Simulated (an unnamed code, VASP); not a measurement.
**Cross-check of GeSe between VASP and the unnamed code**

One calculation is typed for both programs; each brings its own data sets. How far apart do they land? The structure shown is the end of the unnamed-code relaxation below.

Method: plane waves, with VASP 6.6.1 beside it; PBE with D3(BJ), in the unnamed code.

## 1. The structure

It takes space group Pnma (No. 62, orthorhombic). Conventional cell: a = 10.647 Å, b = 3.843 Å, c = 4.231 Å, α = 90.00°, β = 90.00°, γ = 90.00°. Nearest to Ge lie 3 Se at 2.57 to 2.58 Å. Nearest to Se lie 3 Ge at 2.57 to 2.58 Å. Farther neighbours and most contacts between anions are not listed.

## 2. The unnamed code: relaxation, PBE with D3(BJ)

The unnamed code runs on its PAW soft_1 files.

This run makes the geometry at which the two programs are then compared.

input.yaml

```yaml
crystal:
  lattice:
    - [10.641645778, 0.0, 0.0]
    - [0.0, 3.8207491402, 0.0]
    - [0.0, 0.0, 4.258354462]
  atoms:
    - { symbol: Ge, position: [0.1207298829, 0.75, 0.8953192721] }
    - { symbol: Ge, position: [0.6207298829, 0.75, 0.6046807279] }
    - { symbol: Ge, position: [0.3792701171, 0.25, 0.3953192721] }
    - { symbol: Ge, position: [0.8792701171, 0.25, 0.1046807279] }
    - { symbol: Se, position: [0.856506197, 0.75, 0.5027772544] }
    - { symbol: Se, position: [0.356506197, 0.75, -0.0027772544] }
    - { symbol: Se, position: [0.643493803, 0.25, 1.0027772544] }
    - { symbol: Se, position: [0.143493803, 0.25, 0.4972227456] }
kpoints:
  mp_grid: { grid: [4, 8, 8] }
hamiltonian:
  xc: pbe
  dispersion: d3bj
  pseudopotentials: { kind: paw, paw: { folder: soft_1 } }
scf:
  occupations: { method: gaussian, width: 0.02 }
output:
  forces: true
  stress: true
  eigenvalues: true
relax:
  adjacent_minimum: "off"
  f_tol: 0.001
  max_steps: 60
  cell: { stress_tol: 0.01, fix: [volume] }
```

Command:

```console
$ dft run input.yaml --threads 4 --pin off --max-ram 16384MiB --backend cpu --events-out ev --progress --plain --runs-dir out
```

Numbers of over 12 decimals in the logs are rounded to 6 here.

The log of the run:

```text
Engine: dft, aarch64-unknown-linux-gnu
Pseudopotentials: kind: paw
Pseudopotential: Ge, paw, valence charge 14, recommended cutoff 420 eV (normal), soft_1/Ge.paw
Pseudopotential: Se, paw, valence charge 16, recommended cutoff 420 eV (normal), soft_1/Se.paw
Functional definition: PBE
  parameter kappa = 0.804
  parameter beta = 0.066725
  exchange = pbe_x(kappa = kappa, mu = beta*pi^2/3)
  correlation = pbe_c(beta = beta)
Crystal: 8 atoms, lattice volume = 173.141 Å³
Basis set: ecut = 420 eV, 3389 PW (Γ), exchange–correlation on 144×54×60 points (8 copies of the dense FFT grid, shifted against one another)
Bands: 72, of which v1, the nominal top of the filled ones, is band 60 counted from 1 (59 counted from 0)
Symmetry: 8 space group operations
Space group: Pnma (ITA 62), of the structure as read, at distance tolerance 5.6e-5 Å
k-points: 75 of 256
Non-local potential: Ge, projectors of the file, l = 0: 2, l = 1: 2, l = 2: 3, l = 3: 1
Non-local potential: Se, projectors of the file, l = 0: 2, l = 1: 2, l = 2: 3, l = 3: 1
PAW form: soft (Blöchl's): semilocal exchange-correlation on the pseudo side does not see the compensation charge
PAW one-centre angular grid: Ge, 590 points (default); XC on 64 Gauss nodes
PAW one-centre angular grid: Se, 590 points (default); XC on 64 Gauss nodes
Initial density: superposition of atomic densities (chi_scale 0.1, normalization cell, long waves kept (reshape's long-wave potential 0.02 eV rms))
Initial wavefunctions: pseudopotential atomic-orbital guess
Functional: x = pbe(κ = 0.804, μ = 0.219515), c = pbe(β = 0.066725)
SCF iter   1: F=—  HF=-39061.765385 eV  |F-HF|=—  |Δ(HF+E_count)|=         —  Δρ=3.78e-2  dr2=3.36e0  ethr=3.10e-3  ⟨swp⟩=6.2  Hψ=17833  notcnv=0
preconditioner: auto → Resta (q_TF=auto, 2.567 Å⁻¹)  ε∞=4.7  [insulator: Δε(μ)=0.127 eV  Ē_g=9.327 eV  σ=0.020 eV  W_gap=1.00  n_scr=56 (ndim 8)  ℏωp=17.8 eV  f_vac=0.000  D(μ)=0.00/eV (n_scr^D=0)  ε∞_Penn≈4.7]
SCF iter   2: F=—  HF=-39060.915543 eV  |F-HF|=—  |Δ(HF+E_count)|=   8.50e-1  Δρ=1.76e-2  dr2=4.84e-1  ethr=2.80e-3  ⟨swp⟩=3.2  Hψ=9064  notcnv=0  defer=430
SCF iter   3: F=—  HF=-39060.770135 eV  |F-HF|=—  |Δ(HF+E_count)|=   1.45e-1  Δρ=6.60e-3  dr2=6.04e-2  ethr=4.03e-4  ⟨swp⟩=3.1  Hψ=9973  notcnv=0  defer=430
SCF iter   4: F=—  HF=-39060.759937 eV  |F-HF|=—  |Δ(HF+E_count)|=   1.02e-2  Δρ=2.15e-3  dr2=8.20e-3  ethr=5.04e-5  ⟨swp⟩=3.0  Hψ=8863  notcnv=0  defer=430
SCF iter   5: F=—  HF=-39060.761598 eV  |F-HF|=—  |Δ(HF+E_count)|=   1.66e-3  Δρ=4.73e-4  dr2=4.77e-4  ethr=6.83e-6  ⟨swp⟩=2.0  Hψ=8440  notcnv=0  defer=430
SCF iter   6: F=—  HF=-39060.761786 eV  |F-HF|=—  |Δ(HF+E_count)|=   1.88e-4  Δρ=1.97e-4  dr2=5.95e-5  ethr=3.97e-7  ⟨swp⟩=2.0  Hψ=9470  notcnv=0  defer=430
SCF iter   7: F=—  HF=-39060.761769 eV  |F-HF|=—  |Δ(HF+E_count)|=   1.69e-5  Δρ=6.36e-5  dr2=5.50e-6  ethr=4.96e-8  ⟨swp⟩=2.0  Hψ=9900  notcnv=0  defer=430
SCF iter   8: F=—  HF=-39060.761792 eV  |F-HF|=—  |Δ(HF+E_count)|=   2.23e-5  Δρ=1.16e-5  dr2=2.35e-7  ethr=4.59e-9  ⟨swp⟩=2.0  Hψ=6470  notcnv=0  defer=430
SCF iter   9: F=-39060.761792 eV  HF=-39060.761792 eV  |F-HF|=3.87e-9  |Δ(HF+E_count)|=   1.84e-7  Δρ=2.24e-6  dr2=8.65e-9  ethr=8.33e-11  ⟨swp⟩=9.9  Hψ=25243  notcnv=0
[...]
SCF iter   8: F=-39060.772122 eV  HF=-39060.772122 eV  |F-HF|=7.28e-12  |Δ(HF+E_count)|=    0.00e0  Δρ=1.41e-9  dr2=3.24e-15  ethr=1.00e-12  ⟨swp⟩=1.0  Hψ=5400  notcnv=0
iter 9 did not close the SCF: its close was put off for the readings that it lacked (scf_convergence_deferred on its scf_iter line)
SCF iter   9: F=-39060.772122 eV  HF=-39060.772122 eV  |F-HF|=0.00e0  |Δ(HF+E_count)|=    0.00e0  Δρ=3.15e-10  dr2=1.44e-16  ethr=1.00e-12  ⟨swp⟩=1.0  Hψ=5400  notcnv=0
SCF iter  10: F=-39060.772122 eV  HF=-39060.772122 eV  |F-HF|=1.46e-11  |Δ(HF+E_count)|=  7.28e-12  Δρ=8.81e-11  dr2=1.03e-17  ethr=1.00e-12  ⟨swp⟩=2.0  Hψ=11651  notcnv=0
WARN: dispersion: an atom stands within reach of a switch of its C6 between two reference coordination numbers of its element: through that C6 alone, e_disp changes by 0.025 eV or more while the distances to its neighbours run over a stretch of 0.05 Å that contains this geometry (sites counted from 0 in the run's list of atoms or, in a supercell that it derives, in that cell's: here a list of 8) — site 0 (Ge): coordination number 3.696 (about 3.42 to 3.97 with every neighbour 0.05 Å farther or nearer), switch near 3.408 between the references 3.897 (weight 0.91) and 2.919 (weight 0.09), e_disp changing by some 0.03 eV; [rest of the remark cut]
SCF 9 converged in 10 iterations: F = -39060.772122 eV  dr2 = 1.03e-17
relax step   9: F+E_penalty+E_count = -39060.77212172 eV  Δ(F+E_penalty+E_count) = -7.259e-6 eV  max|allowed force component| = 1.973e-4 eV/Å  Δτ_max = 0.0000 Å  P = +2.688 GPa  Ω = 173.141 Å³  fix = [volume]  reactions: volume +2.688 GPa  stress off target by 2.47e-3 GPa on what of the cell is left free  SCF on the basis re-selected at this cell (its energy is not comparable with the rows above)  (10 SCF iters)
basis re-selected at this cell: Δ(F+E_penalty+E_count) = -7.259e-6 eV, ΔP = -0.001 GPa vs the last step (what re-selecting the basis moved, of the pressure what is left beyond the Pulay correction that the steps carried, after the strain that the cell walked since its last selection, with what the two solves' SCF thresholds leave and, on support functions, any second-order correction that the steps lacked; it is no m [...]
SCF converged after 10 iterations
Free energy (F): -39060.772122 eV
Harris-Foulkes:  -39060.772122 eV  (|F-HF|=1.46e-11)
Internal energy: -39060.772122 eV  (E = F + TS)
E sigma→0 (E₀):  -39060.772122 eV
Fermi energy:    9.554421 eV
--- Per-component energies (eV) ---
  E_band       = -2014.073379
  E_kinetic    = 810.881919
  E_local      = -18180.617574  (includes V_loc(G=0)·N_el)
  E_nonlocal   = -565.816690
  E_hartree    = 9210.736355
  E_xc         = -630.826718
  E_vxc        = -625.671478  (∫ρ·V_xc dr)
  E_paw        = -16548.818549  (= ΣΔE_a)
  E_vpaw       = -1874.320786  (= ΣTr[D̂ρ^β])
  E_aug_tail   = -0.001481  (compensation charges beyond the density's cutoff)
  E_ewald      = -13153.436472
  E_disp       = -2.872913  (pairwise vdW)
  E_smearing   = -0.000000  (= −TS)
  E_closure    = -0.000000  (closes the sum)
  Σ components = -39060.772122   (vs F -39060.772122, Δ=0.00e0)
--- Forces (eV/Å), atoms counted from 1 ---
  atom   1  Ge     0.00006212     0.00000000    -0.00013932
  atom   2  Ge     0.00006212    -0.00000000     0.00013932
  atom   3  Ge    -0.00006212     0.00000000    -0.00013932
  atom   4  Ge    -0.00006212    -0.00000000     0.00013932
  atom   5  Se    -0.00019728     0.00000000     0.00002591
  atom   6  Se    -0.00019728    -0.00000000    -0.00002591
  atom   7  Se     0.00019728     0.00000000     0.00002591
  atom   8  Se     0.00019728    -0.00000000    -0.00002591
  max |Σ_I F_I| component: 2.71e-19 eV/Å
--- Stress (GPa, compression-positive) ---
        2.688925       0.000000       0.000000
        0.000000       2.690464      -0.000000
        0.000000      -0.000000       2.685990
  P = ⅓ Tr σ = 2.6885 GPa (26.885 kbar)
--- Band table (eV; the first three rows and the last of 75) ---
  k-point 0: bands = [... 56 lower, 7.7822, 8.0358, 8.3843, 8.9658, 9.7411, 12.0844, 12.0901, 12.1067, ... 8 higher]
  k-point 1: bands = [... 56 lower, 7.8048, 8.1649, 8.3489, 8.9683, 9.7443, 11.6797, 12.1168, 12.2046, ... 8 higher]
  k-point 2: bands = [... 56 lower, 7.8169, 8.1452, 8.8336, 9.0170, 10.0222, 10.7946, 11.3861, 11.4761, ... 8 higher]
  k-point 74: bands = [... 56 lower, 7.6629, 7.6629, 7.6629, 7.6629, 11.7233, 11.7233, 11.7233, 11.7233, ... 8 higher]
--- Relaxed structure (8 steps of the walk, 7 accepted, 1 SCFs on fresh bases) ---
  F+E_penalty+E_count = -39060.77212172 eV   max|allowed force component| = 1.973e-4 eV/Å   (the final SCF, on the basis selected at the relaxed cell)
  cell:  # Å, volume = 173.1407 Å³
    - [10.647291, 0, 0.0]
    - [0, 3.843448, 0]
    - [0.0, 0, 4.230961]
  atoms:
    - { symbol: Ge, position: [0.118744, 0.750000, 0.898009] }
    - { symbol: Ge, position: [0.618744, 0.750000, 0.601991] }
    - { symbol: Ge, position: [0.381256, 0.25, 0.398009] }
    - { symbol: Ge, position: [0.881256, 0.25, 0.101991] }
    - { symbol: Se, position: [0.856605, 0.750000, 0.505196] }
    - { symbol: Se, position: [0.356605, 0.750000, -0.0051959] }
    - { symbol: Se, position: [0.643395, 0.25, 1.005196] }
    - { symbol: Se, position: [0.143395, 0.25, 0.494804] }
```

Wall time 2.1 min (4 threads of Arm Neoverse V2, shared host); peak memory 1 GiB.

## 3. VASP: single point, PBE with D3(BJ)

The same cell, functional, mesh and smearing now go to VASP, with its own data sets.

Lines of VASP's logs that name or quote its potential files are left out.

INCAR

```
SYSTEM = GeSe
PREC = Accurate
ENCUT = 500
EDIFF = 1E-06
NELM = 120
ISMEAR = 0
SIGMA = 0.02
LREAL = .FALSE.
ALGO = Normal
GGA = PE
IVDW = 12
NBANDS = 49
LORBIT = 11
LWAVE = .FALSE.
LCHARG = .FALSE.
ISIF = 2
LASPH = .TRUE.
GGA_COMPAT = .FALSE.
EFERMI = MIDGAP
KPAR = 2
```

POSCAR

```
GeSe
1.0
   10.6472911108      0.0000000000      0.0000000000
    0.0000000000      3.8434477937      0.0000000000
    0.0000000000      0.0000000000      4.2309609498
Ge Se
4 4
Direct
    0.1187444115      0.7500000000      0.8980090847
    0.6187444115      0.7500000000      0.6019909153
    0.3812555885      0.2500000000      0.3980090847
    0.8812555885      0.2500000000      0.1019909153
    0.8566050637      0.7500000000      0.5051958994
    0.3566050637      0.7500000000      0.9948041006
    0.6433949363      0.2500000000      0.0051958994
    0.1433949363      0.2500000000      0.4948041006
```

KPOINTS

```
Automatic mesh
0
Gamma
4 8 8
0 0 0
```

The projector-augmented-wave data sets are Ge_d and Se (PBE family, release 64).

Command:

```console
$ mpirun -np 2 vasp_std
```

The log of the run:

```text
[banner, memory and clock lines left out]
running    2 mpi-ranks, on    1 nodes
 distrk:  each k-point on    1 cores,    2 groups
 distr:  one band on    1 cores,    1 groups

 POSCAR found type information on POSCAR GeSe
 POSCAR found :  2 types and       8 ions
 LDA part: xc-table for (Slater+PW92), standard interpolation
 POSCAR, INCAR and KPOINTS ok, starting setup
 FFT: planning ... GRIDC
 FFT: planning ... GRID_SOFT
 FFT: planning ... GRID
 WAVECAR not read
 entering main loop
       N       E                     dE             d eps       ncg     rms          rms(c)
DAV:   1     0.904676943471E+03    0.90468E+03   -0.35493E+04  9298   0.349E+03
DAV:   2     0.146106525374E+03   -0.75857E+03   -0.72666E+03  7350   0.961E+02
DAV:   3    -0.198486547485E+02   -0.16596E+03   -0.15819E+03  8424   0.227E+02
DAV:   4    -0.335523980972E+02   -0.13704E+02   -0.13453E+02  8936   0.706E+01
DAV:   5    -0.339509076842E+02   -0.39851E+00   -0.39659E+00  8432   0.129E+01    0.698E+00
DAV:   6    -0.336515983588E+02    0.29931E+00   -0.58807E-01 10227   0.437E+00    0.432E+00
DAV:   7    -0.336407612804E+02    0.10837E-01   -0.29100E-01  9535   0.209E+00    0.984E-01
DAV:   8    -0.336367103934E+02    0.40509E-02   -0.35168E-02  9718   0.141E+00    0.218E-01
DAV:   9    -0.336371129132E+02   -0.40252E-03   -0.41430E-03  8836   0.454E-01    0.756E-02
DAV:  10    -0.336371593267E+02   -0.46413E-04   -0.32196E-04  8534   0.949E-02    0.313E-02
DAV:  11    -0.336371824996E+02   -0.23173E-04   -0.45577E-05  9694   0.478E-02    0.109E-02
DAV:  12    -0.336371784213E+02    0.40783E-05   -0.11800E-05  8319   0.199E-02    0.332E-03
DAV:  13    -0.336371785646E+02   -0.14324E-06   -0.19934E-06  5990   0.865E-03
   1 F= -.36509396E+02 E0= -.36509396E+02  d E =-.587048E-40
```

From OUTCAR (step 3):

```text
ion  position               nearest neighbor table
   1  0.119  0.750  0.898-   6 2.57   8 2.58   8 2.58
   2  0.619  0.750  0.602-   5 2.57   7 2.58   7 2.58
   3  0.381  0.250  0.398-   8 2.57   6 2.58   6 2.58
   4  0.881  0.250  0.102-   7 2.57   5 2.58   5 2.58
   5  0.857  0.750  0.505-   2 2.57   4 2.58   4 2.58
   6  0.357  0.750  0.995-   1 2.57   3 2.58   3 2.58
   7  0.643  0.250  0.005-   4 2.57   2 2.58   2 2.58
   8  0.143  0.250  0.495-   3 2.57   1 2.58   1 2.58

  LATTYP: Found a simple orthorhombic cell.
 ALAT       =     3.8434477937
 B/A-ratio  =     1.1008243579
 C/A-ratio  =     2.7702447600

 Subroutine GETGRP returns: Found  8 space group operations
 (whereof  2 operations were pure point group operations)

The static configuration has the point symmetry S_2 .
 The point group associated with its full space group is D_2h.

 Found     75 irreducible k-points:

   k-points           NKPTS =     75   k-points in BZ     NKDIM =     75   number of bands    NBANDS=     49

   dimension x,y,z NGX =    80 NGY =   28 NGZ =   32
   dimension x,y,z NGXF=   160 NGYF=   56 NGZF=   64

   ENCUT  =  500.0 eV  36.75 Ry    6.06 a.u.  19.41  7.01  7.71*2*pi/ulx,y,z

   NELECT =      80.0000    total number of electrons

 k-points in reciprocal lattice and weights: Automatic mesh
   0.00000000  0.00000000  0.00000000       0.004
   0.25000000  0.00000000  0.00000000       0.008
   0.50000000  0.00000000  0.00000000       0.004
   0.00000000  0.12500000  0.00000000       0.008
   0.25000000  0.12500000  0.00000000       0.016
   0.50000000  0.12500000  0.00000000       0.008
   0.00000000  0.25000000  0.00000000       0.008
   0.25000000  0.25000000  0.00000000       0.016
   0.50000000  0.25000000  0.00000000       0.008
[...]
0.25000000  0.50000000  0.50000000       0.008
   0.50000000  0.50000000  0.50000000       0.004

 average (electrostatic) potential at core
       1 -74.3293       2 -74.3293       3 -74.3293       4 -74.3293       5 -53.4246
       6 -53.4246       7 -53.4246       8 -53.4246

 E-fermi :   5.2698

 k-point     1 :       0.0000    0.0000    0.0000
  band No.  band energies     occupation
    ...
     36       3.0730      2.00000
     37       3.4957      2.00000
     38       3.7563      2.00000
     39       4.1034      2.00000
     40       4.6859      2.00000
     41       5.4528      0.00000
     42       7.7896      0.00000
     43       7.7992      0.00000
     44       7.8128      0.00000
     45       8.1214      0.00000
    ...

 k-point     2 :       0.2500    0.0000    0.0000
  band No.  band energies     occupation
    ...
     36       2.9250      2.00000
     37       3.0868      2.00000
     38       3.3894      2.00000
     39       4.2499      2.00000
     40       4.6516      2.00000
     41       6.3306      0.00000
     42       7.4608      0.00000
     43       7.5581      0.00000
     44       8.0309      0.00000
     45       8.3893      0.00000
    ...

 k-point     3 :       0.5000    0.0000    0.0000
  band No.  band energies     occupation
    ...
     36       2.6864      2.00000
     37       3.1123      2.00000
     38       3.1123      2.00000
     39       4.4925      2.00000
     40       4.4925      2.00000
     41       7.3678      0.00000
     42       7.3678      0.00000
     43       7.5519      0.00000
     44       7.5519      0.00000
     45       8.7159      0.00000
    ...

 Edisp (eV)   -2.87222

  Total       2.95118     2.94611     2.93536     0.00000     0.00000     0.00000
  in kB      27.30906    27.26215    27.16271     0.00000     0.00000     0.00000
  external pressure =       27.24 kB  Pullay stress =        0.00 kB

  energy-cutoff  :      500.00
  volume of cell :      173.14
      direct lattice vectors                 reciprocal lattice vectors
    10.647291111  0.000000000  0.000000000     0.093920603  0.000000000  0.000000000
     0.000000000  3.843447794  0.000000000     0.000000000  0.260183058  0.000000000
     0.000000000  0.000000000  4.230960950     0.000000000  0.000000000  0.236352926

 POSITION                                       TOTAL-FORCE (eV/Angst)
 -----------------------------------------------------------------------------------
      1.26431      2.88259      3.79944        -0.013691     -0.000000      0.011751
      6.58795      2.88259      2.54700        -0.013691     -0.000000     -0.011751
      4.05934      0.96086      1.68396         0.013691     -0.000000      0.011751
      9.38298      0.96086      0.43152         0.013691      0.000000     -0.011751
      9.12052      2.88259      2.13746         0.008744     -0.000000      0.010964
      3.79688      2.88259      4.20898         0.008744      0.000000     -0.010964
      6.85041      0.96086      0.02198        -0.008744     -0.000000      0.010964
      1.52677      0.96086      2.09350        -0.008744     -0.000000     -0.010964
 -----------------------------------------------------------------------------------
    total drift:                                0.000000     -0.000000      0.000000

  FREE ENERGIE OF THE ION-ELECTRON SYSTEM (eV)
  ---------------------------------------------------
  free  energy   TOTEN  =       -36.5093959347 eV

  energy  without entropy=      -36.5093959347  energy(sigma->0) =      -36.50939593

 total charge
# of ion       s       p       d       tot
------------------------------------------
    1        1.312   0.809  10.031  12.153
    2        1.312   0.809  10.031  12.153
    3        1.312   0.809  10.031  12.153
    4        1.312   0.809  10.031  12.153
    5        1.476   2.320   0.038   3.835
    6        1.476   2.320   0.038   3.835
    7        1.476   2.320   0.038   3.835
    8        1.476   2.320   0.038   3.835
--------------------------------------------------
tot         11.154  12.519  40.278  63.951

[... 3 further parts left out ...]
```

The run ends at a pressure of 2.72 GPa, with forces up to 0.018 eV/Å.

## 4. Comparison

Known differences besides the potentials themselves: the data sets hold 120 valence electrons in the unnamed code (on its PAW soft_1 files) and 80 in VASP; the cutoff is 420 eV in the unnamed code and 500 eV in VASP; the unnamed code's pressure holds a Pulay correction, VASP's none. Total energies have different zeros and are not compared.

Compared:

| quantity | unnamed code | VASP | difference |
| --- | --- | --- | --- |
| pressure (GPa) | 2.69 | 2.72 | -0.04 |
| gap on the k mesh (eV) | 0.374 | 0.366 | +0.008 |

The largest component of a force difference here is 14 meV/Å. A gap on the mesh is an upper bound, since the band edges may lie between its points.

## 5. Summary of results

```json
{
  "difference in gap on the k mesh (single point, PBE with D3(BJ))": "0.0079 eV",
  "r.m.s. force difference (single point, PBE with D3(BJ))": "9.4 meV/Å"
}
```

The r.m.s. force difference is 9.4 meV/Å (single point, PBE with D3(BJ)), within the 12 meV/Å picked in this series as the mark of a large difference. The data sets hold unlike numbers of valence electrons (120 in the unnamed code and 80 in VASP), so part of the differences may come from the potentials. How closely two codes agree says nothing of how well the functional describes the real material.

[Lines on the potential files, build, host, timing and source positions are cut from VASP's logs without a mark.]

[Logs are printed without paths, hosts, clocks, repeated set-up lines and the standing remarks that a program may print on its own settings, such as how far it seeks lower states.]

[Hosts, paths, dates, database ids (printed as entryN), source tags and the programs' standing remarks are cut or masked in the printed files.]

[VASP runs that did not converge can be left out without a line of their own.]
